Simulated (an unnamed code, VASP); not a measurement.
## BeTe: VASP beside the unnamed code

Aim: how closely do two programs agree when they are given the same cell, functional and k mesh? The cell is taken from a series of VASP runs on this material, whose earlier steps may have relaxed, scaled or displaced it; both programs get it as it stands.

Program: the unnamed code. Level of theory: plane waves, with VASP 6.6.1 beside it; relaxation of cell and atoms at LDA and band structure at PBE0. Results are calculated unless marked as measured.

### 1. The structure

It takes space group F-43m (No. 216, cubic). The conventional cell has a = 5.563 Å, b = 5.563 Å, c = 5.563 Å, α = 90.00°, β = 90.00°, γ = 90.00°. Nearest to Te lie 4 Be at 2.41 Å. Nearest to Be lie 4 Te at 2.41 Å. Farther neighbours and most contacts between anions are not listed.

Coordinates:

```cif
data_structure
_symmetry_space_group_name_H-M 'P 1'
_symmetry_Int_Tables_number 1
_cell_length_a 3.9338
_cell_length_b 3.9338
_cell_length_c 3.9338
_cell_angle_alpha 60.000
_cell_angle_beta 60.000
_cell_angle_gamma 60.000
_cell_volume 43.05
loop_
_atom_site_label
_atom_site_type_symbol
_atom_site_fract_x
_atom_site_fract_y
_atom_site_fract_z
_atom_site_occupancy
Te1 Te 0.25000 0.25000 0.25000 1
Be2 Be 0.00000 0.00000 0.00000 1
```

### 2. The unnamed code: relaxation of cell and atoms, LDA

The unnamed code runs on its default PAW (the set named soft_2) files.

The relaxed volume is the usual yardstick between codes: its relative difference is about their pressure difference at one cell divided by the bulk modulus.

Contents of input.yaml:

```yaml
crystal:
  lattice:
    - [0.0, 2.7816290079, 2.7816290079]
    - [2.7816290079, 0.0, 2.7816290079]
    - [2.7816290079, 2.7816290079, 0.0]
  atoms:
    - { symbol: Te, position: [0.25, 0.25, 0.25] }
    - { symbol: Be, position: [0.0, 0.0, 0.0] }
hamiltonian:
  xc: lda
  pseudopotentials: { kind: paw }
kpoints:
  mp_grid: { grid: [6, 6, 6] }
scf:
  occupations: { method: gaussian, width: 0.03 }
relax:
  f_tol: 0.01
  max_steps: 60
  cell: { stress_tol: 0.05 }
output:
  forces: true
  stress: true
```

The run is started by

```console
$ dft run input.yaml --threads 4 --pin off --max-ram 9216MiB --backend cpu --events-out ev --progress --plain --runs-dir out
```

Numbers of over 12 decimals in the logs are rounded to 6 here.

Log:

```text
Engine: dft, aarch64-unknown-linux-gnu
Pseudopotentials: kind: paw
Pseudopotential: Te, paw, valence charge 16, recommended cutoff 420 eV (normal), Te.paw
Pseudopotential: Be, paw, valence charge 2, recommended cutoff 420 eV (normal), Be.paw
Functional definition: SPW92
  exchange = slater_x
  correlation = pw_c
Crystal: 2 atoms, lattice volume = 43.045 Å³
Basis set: ecut = 420 eV, 869 PW (Γ)
Bands: 13, of which v1, the nominal top of the filled ones, is band 9 counted from 1 (8 counted from 0)
Symmetry: 24 space group operations
Space group: F-43m (ITA 216), of the structure as read, at distance tolerance 3.5e-5 Å
k-points: 16 of 216 (time reversal used)
Non-local potential: Te, projectors of the file, l = 0: 2, l = 1: 2, l = 2: 2, l = 3: 2
Non-local potential: Be, projectors of the file, l = 0: 2, l = 1: 2, l = 2: 1
PAW form: soft (Blöchl's): semilocal exchange-correlation on the pseudo side does not see the compensation charge
PAW frozen core: Te, regenerated for the run's functional, and the local potential with it (the file was generated under x = pbe(κ = 0.804, μ = 0.219515), c = pbe(β = 0.066725))
PAW frozen core: Be, regenerated for the run's functional, and the local potential with it (the file was generated under x = pbe(κ = 0.804, μ = 0.219515), c = pbe(β = 0.066725))
PAW one-centre angular grid: Te, 590 points (default); XC on 64 Gauss nodes
PAW one-centre angular grid: Be, 110 points (default); XC on 64 Gauss nodes
Initial density: superposition of atomic densities (neutral atoms: chi_scale 0, normalization atom), corrected by the library's trained network
Initial wavefunctions: pseudopotential atomic-orbital guess
Functional: x = slater, c = lda
SCF iter   1: F=—  HF=-6916.148059 eV  |F-HF|=—  |Δ(HF+E_count)|=         —  Δρ=4.88e-3  dr2=8.23e-3  ethr=1.77e-3  ⟨swp⟩=6.6  Hψ=1332  notcnv=0
preconditioner: auto → none  [insulator: Δε(μ)=1.832 eV  Ē_g=10.481 eV  σ=0.030 eV  W_gap=1.00  n_scr=14 (ndim 8)  ℏωp=16.0 eV  f_vac=0.009  D(μ)=0.00/eV (n_scr^D=0)  ε∞_Penn≈3.3]
SCF iter   2: F=—  HF=-6916.145300 eV  |F-HF|=—  |Δ(HF+E_count)|=   2.76e-3  Δρ=1.97e-3  dr2=6.64e-4  ethr=4.57e-5  ⟨swp⟩=2.3  Hψ=420  notcnv=0
SCF iter   3: F=—  HF=-6916.144965 eV  |F-HF|=—  |Δ(HF+E_count)|=   3.35e-4  Δρ=7.65e-4  dr2=1.10e-4  ethr=3.69e-6  ⟨swp⟩=2.1  Hψ=352  notcnv=0
SCF iter   4: F=—  HF=-6916.144951 eV  |F-HF|=—  |Δ(HF+E_count)|=   1.38e-5  Δρ=1.23e-4  dr2=4.02e-6  ethr=6.08e-7  ⟨swp⟩=1.9  Hψ=273  notcnv=0
SCF iter   5: F=—  HF=-6916.144951 eV  |F-HF|=—  |Δ(HF+E_count)|=   4.95e-8  Δρ=1.36e-5  dr2=8.68e-8  ethr=2.23e-8  ⟨swp⟩=2.2  Hψ=353  notcnv=0
SCF iter   6: F=-6916.144951 eV  HF=-6916.144951 eV  |F-HF|=3.73e-11  |Δ(HF+E_count)|=   1.68e-8  Δρ=1.02e-6  dr2=2.89e-10  ethr=4.82e-10  ⟨swp⟩=2.9  Hψ=722  notcnv=0
SCF 1 converged in 6 iterations: F = -6916.144951 eV  dr2 = 2.89e-10
  greatest PAW one-centre occupation: 0.999 electrons in one spin orbital (limit 2), on the Te atom at site 0 (counted from 0), in its partial waves of l = 2
relax step   1: F+E_penalty+E_count = -6916.14495124 eV  Δ(F+E_penalty+E_count) = +0.000e0 eV  max|allowed force component| = 1.538e-16 eV/Å  Δτ_max = 0.0000 Å  P = -0.254 GPa  Ω = 43.045 Å³  (6 SCF iters, dr2 threshold 1.00e-7 eV, accepted)
[...]
relax step   2: F+E_penalty+E_count = -6916.14511732 eV  Δ(F+E_penalty+E_count) = -1.661e-4 eV  max|allowed force component| = 4.019e-17 eV/Å  Δτ_max = 0.0000 Å  P = +0.086 GPa  Ω = 42.815 Å³  energy of the carried Pulay correction = +4.398e-5 eV  (4 SCF iters, dr2 threshold 1.62e-7 eV, accepted)
[...]
relax step   3: F+E_penalty+E_count = -6916.14512171 eV  Δ(F+E_penalty+E_count) = -4.387e-6 eV  max|allowed force component| = 3.180e-17 eV/Å  Δτ_max = 0.0000 Å  P = -0.001 GPa  Ω = 42.873 Å³  energy of the carried Pulay correction = +3.286e-5 eV  (4 SCF iters, dr2 threshold 1.86e-8 eV, accepted)
[...]
relax step   4: F+E_penalty+E_count = -6916.14508263 eV  Δ(F+E_penalty+E_count) = +3.908e-5 eV  max|allowed force component| = 4.857e-17 eV/Å  Δτ_max = 0.0000 Å  P = -0.001 GPa  Ω = 42.873 Å³  stress off target by 8.36e-4 GPa  SCF on the basis re-selected at this cell (its energy is not comparable with the rows above)  (4 SCF iters)
basis re-selected at this cell: Δ(F+E_penalty+E_count) = +3.908e-5 eV, ΔP = -0.000 GPa vs the last step (what re-selecting the basis moved, of the pressure what is left beyond the Pulay correction that the steps carried, after the strain that the cell walked since its last selection, with what the two solves' SCF thresholds leave and, on support functions, any second-order correction that the steps lacked; it is no m [...]
SCF converged after 4 iterations
Free energy (F): -6916.145083 eV
Harris-Foulkes:  -6916.145083 eV  (|F-HF|=2.73e-12)
Internal energy: -6916.145083 eV  (E = F + TS)
E sigma→0 (E₀):  -6916.145083 eV
Fermi energy:    8.600408 eV
--- Per-component energies (eV) ---
  E_band       = -263.753312
  E_kinetic    = 202.288015
  E_local      = -1342.761923  (includes V_loc(G=0)·N_el)
  E_nonlocal   = -299.280129
  E_hartree    = 843.676367
  E_xc         = -143.366941
  E_vxc        = -125.674114  (∫ρ·V_xc dr)
  E_paw        = -4566.095499  (= ΣΔE_a)
  E_vpaw       = -385.677631  (= ΣTr[D̂ρ^β])
  E_aug_tail   = -0.000187  (compensation charges beyond the density's cutoff)
  E_ewald      = -1611.313734
  E_core_change = 0.708948  (= ΣΔE_core)
  E_smearing   = -0.000000  (= −TS)
  E_closure    = -0.000000  (closes the sum)
  Σ components = -6916.145083   (vs F -6916.145083, Δ=0.00e0)
--- Forces (eV/Å), atoms counted from 1 ---
  atom   1  Te     0.00000000    -0.00000000    -0.00000000
  atom   2  Be     0.00000000    -0.00000000    -0.00000000
  max |Σ_I F_I| component: 1.34e-16 eV/Å
--- Stress (GPa, compression-positive) ---
       -0.000836      -0.000000      -0.000000
       -0.000000      -0.000836       0.000000
       -0.000000       0.000000      -0.000836
  P = ⅓ Tr σ = -0.0008 GPa (-0.008 kbar)
--- Relaxed structure (3 steps of the walk, 3 accepted, 1 SCFs on fresh bases) ---
  F+E_penalty+E_count = -6916.14508263 eV   max|allowed force component| = 4.857e-17 eV/Å   (the final SCF, on the basis selected at the relaxed cell)
  cell:  # Å, volume = 42.8731 Å³
    - [0, 2.777911, 2.777911]
    - [2.777911, 0, 2.777911]
    - [2.777911, 2.777911, 0]
  atoms:
    - { symbol: Te, position: [0.25, 0.25, 0.25] }
    - { symbol: Be, position: [0, 0, 0] }
```

Run time: 1.1 s. Hardware: 4 threads of Arm Neoverse V2, shared host; peak memory 0.3 GiB.

### 3. VASP: relaxation of cell and atoms, LDA

The same cell, functional (in two slightly different forms), mesh and smearing now go to VASP, with its own data sets and cutoff.

Lines of VASP's logs that name or quote its potential files are left out.

Contents of INCAR:

```
SYSTEM = BeTe
PREC = Accurate
ENCUT = 450
EDIFF = 1E-06
NELM = 100
ISMEAR = 0
SIGMA = 0.03
LREAL = .FALSE.
ALGO = Normal
GGA = CA
NBANDS = 10
LORBIT = 11
LWAVE = .FALSE.
LCHARG = .FALSE.
KPAR = 4
IBRION = 2
NSW = 50
ISIF = 3
EDIFFG = -0.01
```

Contents of POSCAR:

```
BeTe
1.0
    0.0000000000      2.7816290079      2.7816290079
    2.7816290079      0.0000000000      2.7816290079
    2.7816290079      2.7816290079      0.0000000000
Te Be
1 1
Direct
    0.2500000000      0.2500000000      0.2500000000
    0.0000000000      0.0000000000      0.0000000000
```

Contents of KPOINTS:

```
Automatic mesh
0
Gamma
6 6 6
0 0 0
```

Potentials, in the order of the species: Te and Be (LDA family, release 64).

The run is started by

```console
$ mpirun -np 4 vasp_std
```

Log:

```text
[banner, memory and clock lines left out]
running    4 mpi-ranks, on    1 nodes
 distrk:  each k-point on    1 cores,    4 groups
 distr:  one band on    1 cores,    1 groups

 POSCAR found type information on POSCAR TeBe
 POSCAR found :  2 types and       2 ions
 LDA part: xc-table for (Slater(with rela. corr.)+CA(PZ))
 , standard interpolation
 POSCAR, INCAR and KPOINTS ok, starting setup
 FFT: planning ... GRIDC
 FFT: planning ... GRID_SOFT
 FFT: planning ... GRID
 WAVECAR not read
 entering main loop
       N       E                     dE             d eps       ncg     rms          rms(c)
DAV:   1     0.146812835035E+02    0.14681E+02   -0.30349E+03   320   0.576E+02
DAV:   2    -0.817367540579E+01   -0.22855E+02   -0.22491E+02   448   0.868E+01
DAV:   3    -0.892536935847E+01   -0.75169E+00   -0.75096E+00   384   0.175E+01
DAV:   4    -0.893345663460E+01   -0.80873E-02   -0.80868E-02   394   0.214E+00
DAV:   5    -0.893358511327E+01   -0.12848E-03   -0.12848E-03   390   0.234E-01    0.444E+00
DAV:   6    -0.877387427926E+01    0.15971E+00   -0.17967E-01   352   0.166E+00    0.259E+00
DAV:   7    -0.872083517092E+01    0.53039E-01   -0.13806E-01   372   0.164E+00    0.470E-01
DAV:   8    -0.872007075431E+01    0.76442E-03   -0.63328E-03   362   0.459E-01    0.114E-01
DAV:   9    -0.872012646975E+01   -0.55715E-04   -0.20086E-04   378   0.969E-02    0.373E-02
DAV:  10    -0.872012981701E+01   -0.33473E-05   -0.23800E-05   360   0.236E-02    0.144E-02
DAV:  11    -0.872012974845E+01    0.68568E-07   -0.74595E-07   270   0.563E-03
   1 F= -.87201297E+01 E0= -.87201297E+01  d E =-.872013E+01
 curvature:   0.00 expect dE= 0.000E+00 dE for cont linesearch  0.000E+00
 trial: gam= 0.00000 g(F)=  0.412E-47 g(S)=  0.120E-05 ort = 0.000E+00 (trialstep = 0.100E+01)
 search vector abs. value=  0.120E-05
 reached required accuracy - stopping structural energy minimisation
```

From OUTCAR (step 3):

```text
ion  position               nearest neighbor table
   1  0.250  0.250  0.250-   2 2.41   2 2.41   2 2.41   2 2.41
   2  0.000  0.000  0.000-   1 2.41   1 2.41   1 2.41   1 2.41

  LATTYP: Found a face centered cubic cell.
 ALAT       =     5.5632580158

 Subroutine GETGRP returns: Found 24 space group operations
 (whereof 24 operations were pure point group operations)

The static configuration has the point symmetry T_d .

 Found     16 irreducible k-points:

   k-points           NKPTS =     16   k-points in BZ     NKDIM =     16   number of bands    NBANDS=     10

   dimension x,y,z NGX =    28 NGY =   28 NGZ =   28
   dimension x,y,z NGXF=    56 NGYF=   56 NGZF=   56

   ENCUT  =  450.0 eV  33.07 Ry    5.75 a.u.   6.80  6.80  6.80*2*pi/ulx,y,z

   NELECT =       8.0000    total number of electrons

 k-points in reciprocal lattice and weights: Automatic mesh
   0.00000000  0.00000000  0.00000000       0.005
   0.16666667  0.00000000  0.00000000       0.037
   0.33333333  0.00000000  0.00000000       0.037
   0.50000000  0.00000000  0.00000000       0.019
   0.16666667  0.16666667  0.00000000       0.028
   0.33333333  0.16666667  0.00000000       0.111
   0.50000000  0.16666667  0.00000000       0.111
  -0.33333333  0.16666667  0.00000000       0.111
  -0.16666667  0.16666667  0.00000000       0.056
[...]
-0.33333333  0.33333333  0.16666667       0.111
  -0.33333333  0.50000000  0.16666667       0.056

 average (electrostatic) potential at core
       1 -89.2669       2 -31.7139

 E-fermi :   5.5433

 k-point     1 :       0.0000    0.0000    0.0000
  band No.  band energies     occupation
      1      -7.1989      2.00000
      2       5.3662      2.00000
      3       5.3662      2.00000
      4       5.3662      2.00000
      5       8.9182      0.00000
      6       8.9182      0.00000
      7       8.9182      0.00000
      8       9.3610      0.00000
      9      13.5984      0.00000
    ...

 k-point     2 :       0.1667    0.0000    0.0000
  band No.  band energies     occupation
      1      -6.9275      2.00000
      2       3.2951      2.00000
      3       4.9625      2.00000
      4       4.9625      2.00000
      5       8.8547      0.00000
      6       9.4843      0.00000
      7       9.4843      0.00000
      8      11.2984      0.00000
      9      14.1875      0.00000
    ...

 k-point     3 :       0.3333    0.0000    0.0000
  band No.  band energies     occupation
      1      -6.2437      2.00000
      2       0.7335      2.00000
      3       4.3945      2.00000
      4       4.3945      2.00000
      5       8.6131      0.00000
      6       9.9423      0.00000
      7       9.9423      0.00000
      8      13.0458      0.00000
      9      14.7533      0.00000
    ...

  Total        0.0040760      0.0040760      0.0040760      0.0000000      0.0000000      0.0000000
  in kB        0.1517093      0.1517093      0.1517093      0.0000000      0.0000000      0.0000000
  external PRESSURE =       0.1517093 kB  Pullay stress =       0.0000000 kB

  energy-cutoff  :      450.00
  volume of cell :       43.05
      direct lattice vectors                 reciprocal lattice vectors
     0.000000000  2.781629008  2.781629008    -0.179750786  0.179750786  0.179750786
     2.781629008  0.000000000  2.781629008     0.179750786 -0.179750786  0.179750786
     2.781629008  2.781629008  0.000000000     0.179750786  0.179750786 -0.179750786

 POSITION                                       TOTAL-FORCE (eV/Angst)
 -----------------------------------------------------------------------------------
      1.39081      1.39081      1.39081        -0.000000      0.000000     -0.000000
      0.00000      0.00000      0.00000         0.000000     -0.000000      0.000000
 -----------------------------------------------------------------------------------
    total drift:                                0.000000      0.000000      0.000000

  FREE ENERGIE OF THE ION-ELECTRON SYSTEM (eV)
  ---------------------------------------------------
  free  energy   TOTEN  =        -8.7201297484 eV

  energy  without entropy=       -8.7201297484  energy(sigma->0) =       -8.72012975

 reached required accuracy - stopping structural energy minimisation

 total charge
# of ion       s       p       d       tot
------------------------------------------
    1        1.336   2.168   0.037   3.541
    2        0.375   0.603   0.000   0.978
--------------------------------------------------
tot          1.711   2.771   0.037   4.519

[... 3 further parts left out ...]
```

### 4. Differences

Known differences besides the potentials themselves: the two LDA forms differ slightly; both relaxations stop at a tolerance, which leaves soft axes loose, and VASP keeps its plane-wave basis; the data sets hold 18 valence electrons in the unnamed code (default PAW (the set named soft_2) files) and 8 in VASP; the cutoff is 420 eV in the unnamed code and 450 eV in VASP; VASP's log shows a relativistic correction to its local exchange, the unnamed code's none; the unnamed code adds a Pulay correction to the stress that steers its cell, VASP none. Total energies have different zeros and are not compared.

Compared:

```tsv
quantity	unnamed code	VASP	difference
volume (Å³)	42.87	43.05	-0.40 %
edge a after relaxation, in the typed setting (Å)	3.929	3.934	-0.13 %
```

The walks stopped with 0.00 GPa left in the unnamed code and 0.02 GPa in VASP; each walk ends within a tolerance, so the volume difference is uncertain by about these residues over the bulk modulus, most in soft cells.

[end of part 1 of 2]

[Lines on the potential files, build, host, timing and source positions are cut from VASP's logs without a mark.]

[Logs are printed without paths, hosts, clocks, repeated set-up lines and the standing remarks that a program may print on its own settings, such as how far it seeks lower states.]

[Hosts, paths, dates, database ids (printed as entryN), source tags and the programs' standing remarks are cut or masked in the printed files.]
